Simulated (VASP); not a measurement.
# K2BrCl (R-3m) in VASP: a series of runs, part 2 of 2

VASP 6.6.1. Earlier steps stand in the parts before.

### Step 3. Single point, PBEsol

INCAR reads:

```
SYSTEM = K2BrCl
PREC     = Accurate       ! precision mode
ENCUT    = 520            ! plane-wave cutoff, eV
EDIFF    = 1E-7           ! SCF threshold, eV
ISMEAR   = 0              ! smearing method
SIGMA    = 0.05           ! smearing width, eV
LREAL    = .FALSE.        ! projectors in reciprocal space
LASPH    = .TRUE.         ! aspherical terms in the spheres
NELM     = 60             ! most SCF steps
ALGO     = Normal         ! electronic algorithm
ISIF     = 2              ! what is computed and relaxed
LWAVE    = .FALSE.        ! write WAVECAR
LCHARG   = .FALSE.        ! write CHGCAR
GGA      = PS             ! functional
NBANDS   = 24             ! bands
```

KPOINTS reads:

```
regular mesh
0
G
  6 6 6
  0 0 0
```

POSCAR reads:

```
K2BrCl
1.0
    2.4567378475      1.4183982576      6.4343783288
   -2.4567378475      1.4183982576      6.4343783288
    0.0000000000     -2.8367965152      6.4343783288
K Br Cl
2 1 1
Direct
    0.7461906900      0.7461906900      0.7461906900
    0.2538093100      0.2538093100      0.2538093100
    0.5000000000      0.5000000000      0.5000000000
    0.0000000000      0.0000000000      0.0000000000
```

Potentials or basis: VASP PAW PBE potentials, release 64 (K_sv, Br, Cl).

Command:

```
$ cat potpaw_PBE.64/K_sv/POTCAR potpaw_PBE.64/Br/POTCAR potpaw_PBE.64/Cl/POTCAR > POTCAR
$ mpirun -np 1 vasp_std > vasp.out
```

OUTCAR:

```text
SYSTEM = K2BrCl
   PREC = Accurate
   ENCUT = 520
   EDIFF = 1E-7
   ISMEAR = 0
   LREAL = .FALSE.
   LASPH = .TRUE.
   NELM = 60
   ISIF = 2
   GGA = PS

 ion  position               nearest neighbor table
   1  0.746  0.746  0.746-   4 3.23   4 3.23   4 3.23   3 3.30   3 3.30   3 3.30
   2  0.254  0.254  0.254-   4 3.23   4 3.23   4 3.23   3 3.30   3 3.30   3 3.30
   3  0.500  0.500  0.500-   2 3.30   2 3.30   1 3.30   1 3.30   2 3.30   1 3.30
   4  0.000  0.000  0.000-   1 3.23   1 3.23   2 3.23   2 3.23   1 3.23   2 3.23

  LATTYP: Found a trigonal (rhomboedric) cell.
 ALAT       =     7.0319726213
[... 849 lines left out ...]
  -------------------------------------------------------------------------------------
  Total       -1.0563766     -1.0563766      0.2456666      0.0000000      0.0000000      0.0000000
  in kB      -12.5809810    -12.5809810      2.9257809      0.0000000      0.0000000      0.0000000
  external PRESSURE =      -7.4120603 kB  Pullay stress =       0.0000000 kB

 VOLUME and BASIS-vectors are now :
 -----------------------------------------------------------------------------
  energy-cutoff  :      520.00
  volume of cell :      134.53
      direct lattice vectors                 reciprocal lattice vectors
     2.456737847  1.418398258  6.434378329     0.203521919  0.117503434  0.051805057
    -2.456737847  1.418398258  6.434378329    -0.203521919  0.117503434  0.051805057
     0.000000000 -2.836796515  6.434378329     0.000000000 -0.235006869  0.051805057

 POSITION                                       TOTAL-FORCE (eV/Angst)
 -----------------------------------------------------------------------------------
      0.00000      0.00000     14.40382         0.000000      0.000000     -0.034494
      0.00000      0.00000      4.89932         0.000000      0.000000      0.034494
      0.00000      0.00000      9.65157         0.000000     -0.000000      0.000000
      0.00000      0.00000      0.00000         0.000000      0.000000      0.000000
 -----------------------------------------------------------------------------------
    total drift:                               -0.000000     -0.000000      0.000000

  FREE ENERGIE OF THE ION-ELECTRON SYSTEM (eV)
  ---------------------------------------------------
  free  energy   TOTEN  =       -13.3485475254 eV

  energy  without entropy=      -13.3485475254  energy(sigma->0) =      -13.34854753
```

OSZICAR:

```text
N       E                     dE             d eps       ncg     rms          rms(c)
DAV:   1     0.218798668617E+03    0.21880E+03   -0.13852E+04  1536   0.115E+03
DAV:   2     0.441868368498E+01   -0.21438E+03   -0.20163E+03  1936   0.298E+02
DAV:   3    -0.133503530946E+02   -0.17769E+02   -0.17685E+02  2544   0.711E+01
DAV:   4    -0.137877043152E+02   -0.43735E+00   -0.43657E+00  2200   0.113E+01
DAV:   5    -0.138045549256E+02   -0.16851E-01   -0.16850E-01  2320   0.161E+00    0.418E+00
DAV:   6    -0.133684626460E+02    0.43609E+00   -0.72823E-01  1896   0.352E+00    0.324E+00
DAV:   7    -0.133297147314E+02    0.38748E-01   -0.25129E-01  1976   0.223E+00    0.187E+00
DAV:   8    -0.133470371421E+02   -0.17322E-01   -0.57126E-02  2256   0.121E+00    0.316E-01
DAV:   9    -0.133472778250E+02   -0.24068E-03   -0.35182E-03  2040   0.290E-01    0.130E-01
DAV:  10    -0.133485189744E+02   -0.12411E-02   -0.14255E-03  1912   0.229E-01    0.387E-02
DAV:  11    -0.133485305580E+02   -0.11584E-04   -0.59014E-05  2144   0.481E-02    0.307E-02
DAV:  12    -0.133485454274E+02   -0.14869E-04   -0.51997E-05  1960   0.365E-02    0.498E-03
DAV:  13    -0.133485471564E+02   -0.17290E-05   -0.52844E-06  2232   0.113E-02    0.418E-03
DAV:  14    -0.133485475299E+02   -0.37352E-06   -0.75216E-07  2024   0.431E-03    0.194E-03
DAV:  15    -0.133485475254E+02    0.45411E-08   -0.39133E-07  1656   0.335E-03
   1 F= -.13348548E+02 E0= -.13348548E+02  d E =-.126135E-19
```

Wall time 2.6 min (1 thread of Intel Xeon 6975P-C (Granite Rapids), shared host); peak memory 0.41 GiB.

Results:

| Item | Value |
| --- | --- |
| Free energy | -13.3485 eV |
| Pressure | -0.7 GPa |
| Largest force | 0.034 eV/Å |
| Band gap on the k mesh | 4.25 eV |

Forces in eV/Å, atoms in the order of the input:
```
K    0.000  0.000 -0.034
K    0.000  0.000  0.034
Br   0.000  0.000  0.000
Cl   0.000  0.000  0.000
```

Stress tensor (GPa, compression positive):
```
-1.26  0.00  0.00
 0.00 -1.26  0.00
 0.00  0.00  0.29
```

Caveat: the PAW data sets were made with another functional, which shifts forces and pressure a little. A k mesh can miss the band edges.

### Step 4. Single point, PBEsol

INCAR reads:

```
SYSTEM = K2BrCl
ALGO     = Normal         ! electronic algorithm
EDIFF    = 1E-7           ! SCF threshold, eV
ENCUT    = 520            ! plane-wave cutoff, eV
GGA      = PS             ! functional
ISIF     = 2              ! what is computed and relaxed
ISMEAR   = 0              ! smearing method
LASPH    = .TRUE.         ! aspherical terms in the spheres
LCHARG   = .TRUE.         ! write CHGCAR
LELF     = .TRUE.         ! ELF
LREAL    = .FALSE.        ! projectors in reciprocal space
LVHAR    = .TRUE.       
LWAVE    = .FALSE.        ! write WAVECAR
NBANDS   = 24             ! bands
NELM     = 80             ! most SCF steps
PREC     = Accurate       ! precision mode
SIGMA    = 0.05           ! smearing width, eV
```

KPOINTS reads:

```
k-points
0
G
  6 6 6
  0 0 0
```

POSCAR reads:

```
K2BrCl
1.0
    2.0896538977      1.2064622403      8.8935572114
   -2.0896538977      1.2064622403      8.8935572114
    0.0000000000     -2.4129244807      8.8935572114
K Br Cl
2 1 1
Direct
    0.7461906900      0.7461906900      0.7461906900
    0.2538093100      0.2538093100      0.2538093100
    0.5000000000      0.5000000000      0.5000000000
    0.0000000000      0.0000000000      0.0000000000
```

Potentials or basis: VASP PAW PBE potentials, release 64 (K_sv, Br, Cl).

Command:

```
$ cat potpaw_PBE.64/K_sv/POTCAR potpaw_PBE.64/Br/POTCAR potpaw_PBE.64/Cl/POTCAR > POTCAR
$ mpirun -np 1 vasp_std > vasp.out
```

OUTCAR:

```text
SYSTEM = K2BrCl
   EDIFF = 1E-7
   ENCUT = 520
   GGA = PS
   ISIF = 2
   ISMEAR = 0
   LASPH = .TRUE.
   LREAL = .FALSE.
   NELM = 80
   PREC = Accurate

 ion  position               nearest neighbor table
   1  0.746  0.746  0.746-   4 3.21   4 3.21   4 3.21
   2  0.254  0.254  0.254-   4 3.21   4 3.21   4 3.21
   3  0.500  0.500  0.500-
   4  0.000  0.000  0.000-   1 3.21   2 3.21   1 3.21   1 3.21   2 3.21   2 3.21

  LATTYP: Found a trigonal (rhomboedric) cell.
 ALAT       =     9.2150726759
 COS(alpha) =     0.8971554721

  Lattice vectors:

 A1 = (   2.0896538977,   1.2064622403,   8.8935572114)
 A2 = (  -2.0896538977,   1.2064622403,   8.8935572114)
 A3 = (   0.0000000000,  -2.4129244807,   8.8935572114)

Analysis of symmetry for initial positions (statically):
=====================================================================
 Subroutine PRICEL returns:
 Original cell was already a primitive cell.

 Routine SETGRP: Setting up the symmetry group for a
 trigonal (rhombohedral) supercell.

 Subroutine GETGRP returns: Found 12 space group operations
 (whereof 12 operations were pure point group operations)
 out of a pool of 12 trial point group operations.

The static configuration has the point symmetry D_3d.

Analysis of symmetry for dynamics (positions and initial velocities):
=====================================================================
 Subroutine PRICEL returns:
 Original cell was already a primitive cell.

 Routine SETGRP: Setting up the symmetry group for a
 trigonal (rhombohedral) supercell.

 Subroutine GETGRP returns: Found 12 space group operations
 (whereof 12 operations were pure point group operations)
 out of a pool of 12 trial point group operations.

The dynamic configuration has the point symmetry D_3d.

[... 112 lines left out ...]
   PSTRESS=    0.0 pullay stress
   NELECT =      32.0000    total number of electrons
   NUPDOWN=      -1.0000    fix difference up-down
   EMIN   =  10.00;   EMAX   =-10.00  energy-range for DOS
   EFERMI =   0.00;   METHOD = LEGACY
   ISMEAR =     0;   SIGMA  =   0.05  broadening in eV -4-tet -1-fermi 0-gaus
   EFERMI_NEDOS =   21; number of points for ismear=-14 and -15
   IALGO  =     38    algorithm
   IMIX   =      4    mixing-type and parameters
     AMIX     =   0.40;   BMIX     =  1.00
     AMIX_MAG =   1.60;   BMIX_MAG =  1.00
  volume/ion in A,a.u.               =      33.63       226.96
  Fermi-wavevector in a.u.,A,eV,Ry     =   1.014347  1.916838 13.999032  1.028900
  Thomas-Fermi vector in A             =   2.147569
   LORBIT       =      0    0 simple, 1 ext, 2 COOP (PROOUT), +10 PAW based schemes
   GGA     = PS    functional components
   LHFCALC =     F    Hartree Fock is set to
   AEXX    =    0.0000 exact exchange contribution
   IVDW    =     0    specifies the selected vdW correction
   LEPSILON=     F    determine dielectric tensor
   LRPA    =     F    only Hartree local field effects (RPA)
 non-spin polarized calculation
 Gauss-broadening in eV      SIGMA  =   0.05
  energy-cutoff  :      520.00
  volume of cell :      134.53
 maximum number of plane-waves:      3640
 NGX is ok and might be reduce to    70
   NGX = 35   NGY = 35   NGZ = 35

 number of electron      32.0000000 magnetization

 Free energy of the ion-electron system (eV)
  ---------------------------------------------------
  ext. energy  EPLUGINS =         0.00000000
  ---------------------------------------------------
  free energy    TOTEN  =       -13.14802888 eV

  energy without entropy =      -13.14802888  energy(sigma->0) =      -13.14802888

 E-fermi :  -0.7453     XC(G=0):  -7.6385

 val. band max:       -0.9879138112   @ k =   0.0000   0.0000   0.0000
 cond. band min:       2.4784375524   @ k =   0.0000   0.0000   0.0000
 fundamental gap:      3.4663513636
 Fermi energy:        -0.7452958986

 k-point     1 :       0.0000    0.0000    0.0000
  band No.  band energies     occupation
      1     -29.4594      2.00000
      2     -29.4568      2.00000
      3     -14.3139      2.00000
      4     -13.8048      2.00000
      5     -12.9797      2.00000
      6     -12.9797      2.00000
[... 637 lines left out ...]
     23       7.8375      0.00000
     24       7.9257      0.00000

 [... further k-points ...]
[... 5 lines left out ...]
  --------------------------------------------------------------------------------------
  -------------------------------------------------------------------------------------
  Total        0.6863328      0.6863328     -3.5651320      0.0000000      0.0000000      0.0000000
  in kB        8.1739220      8.1739220    -42.4591547      0.0000000      0.0000000      0.0000000
  external PRESSURE =      -8.7037702 kB  Pullay stress =       0.0000000 kB

 VOLUME and BASIS-vectors are now :
 -----------------------------------------------------------------------------
  energy-cutoff  :      520.00
  volume of cell :      134.53
      direct lattice vectors                 reciprocal lattice vectors
     2.089653898  1.206462240  8.893557211     0.239274073  0.138144951  0.037480316
    -2.089653898  1.206462240  8.893557211    -0.239274073  0.138144951  0.037480316
     0.000000000 -2.412924481  8.893557211     0.000000000 -0.276289901  0.037480316

 POSITION                                       TOTAL-FORCE (eV/Angst)
 -----------------------------------------------------------------------------------
      0.00000     -0.00000     19.90887        -0.000000     -0.000000      0.032956
      0.00000     -0.00000      6.77180        -0.000000      0.000000     -0.032956
      0.00000     -0.00000     13.34034         0.000000      0.000000     -0.000000
      0.00000      0.00000      0.00000        -0.000000      0.000000     -0.000000
 -----------------------------------------------------------------------------------
    total drift:                                0.000000     -0.000000      0.000000

  FREE ENERGIE OF THE ION-ELECTRON SYSTEM (eV)
  ---------------------------------------------------
  free  energy   TOTEN  =       -13.1480288819 eV

  energy  without entropy=      -13.1480288819  energy(sigma->0) =      -13.14802888
```

stdout:

```text
POSCAR found type information on POSCAR K BrCl
 POSCAR found :  3 types and       4 ions
 scaLAPACK will be used
 -----------------------------------------------------------------------------
|                                                                             |
|                                                                             |
|     You enforced a specific xc type in the INCAR file but a different       |
|     I HOPE YOU KNOW WHAT YOU ARE DOING!                                     |
|                                                                             |
 -----------------------------------------------------------------------------

 LDA part: xc-table for (Slater+PW92), standard interpolation
 POSCAR, INCAR and KPOINTS ok, starting setup
 FFT: planning ... GRIDC
 FFT: planning ... GRID_SOFT
 FFT: planning ... GRID
 WAVECAR not read
 entering main loop
```

It took 5 min on 1 thread of Intel Xeon 6975P-C (Granite Rapids), shared host; peak memory 0.68 GiB.

Results:

| Quantity | Value |
| --- | --- |
| Free energy | -13.1480 eV |
| Pressure | -0.9 GPa |
| Largest force | 0.033 eV/Å |
| Band gap on the k mesh | 3.47 eV |

Forces on the atoms (eV/Å):
```
K    0.000  0.000  0.033
K    0.000  0.000 -0.033
Br   0.000  0.000  0.000
Cl   0.000  0.000  0.000
```

Stress tensor (GPa, compression positive):
```
 0.82  0.00  0.00
 0.00  0.82  0.00
 0.00  0.00 -4.25
```

Caveat: the stress differs along the axes, from -4 to 1 GPa; the PAW data sets were made with another functional, which shifts forces and pressure a little. A k mesh can miss the band edges.

### Step 5. Summary

| cell | gap on the mesh (eV) | pressure (GPa) | largest force (eV/Å) |
| --- | --- | --- | --- |
| a = 8.137 Å, angles 32.0°, 4 atoms | 4.35 | -0.4 | - |
| a = 7.032 Å, angles 40.9°, 4 atoms | 4.25 | -0.7 | 0.03 |
| a = 9.215 Å, angles 26.2°, 4 atoms | 3.47 | -0.9 | 0.03 |

Alike in all rows: task single point; level PBEsol; potentials or basis VASP PAW PBE potentials, release 64 (K_sv, Br, Cl); no spin polarisation; k mesh 6 × 6 × 6; cutoff (eV) 520; smearing gaussian 0.05 eV.

Caveats: the PAW data sets were made with another functional, which shifts forces and pressure a little; the stress differs along the axes, from -4 to 1 GPa (at least some runs).

Total energies depend on the potentials used, so only differences within one code and one set of settings carry meaning.
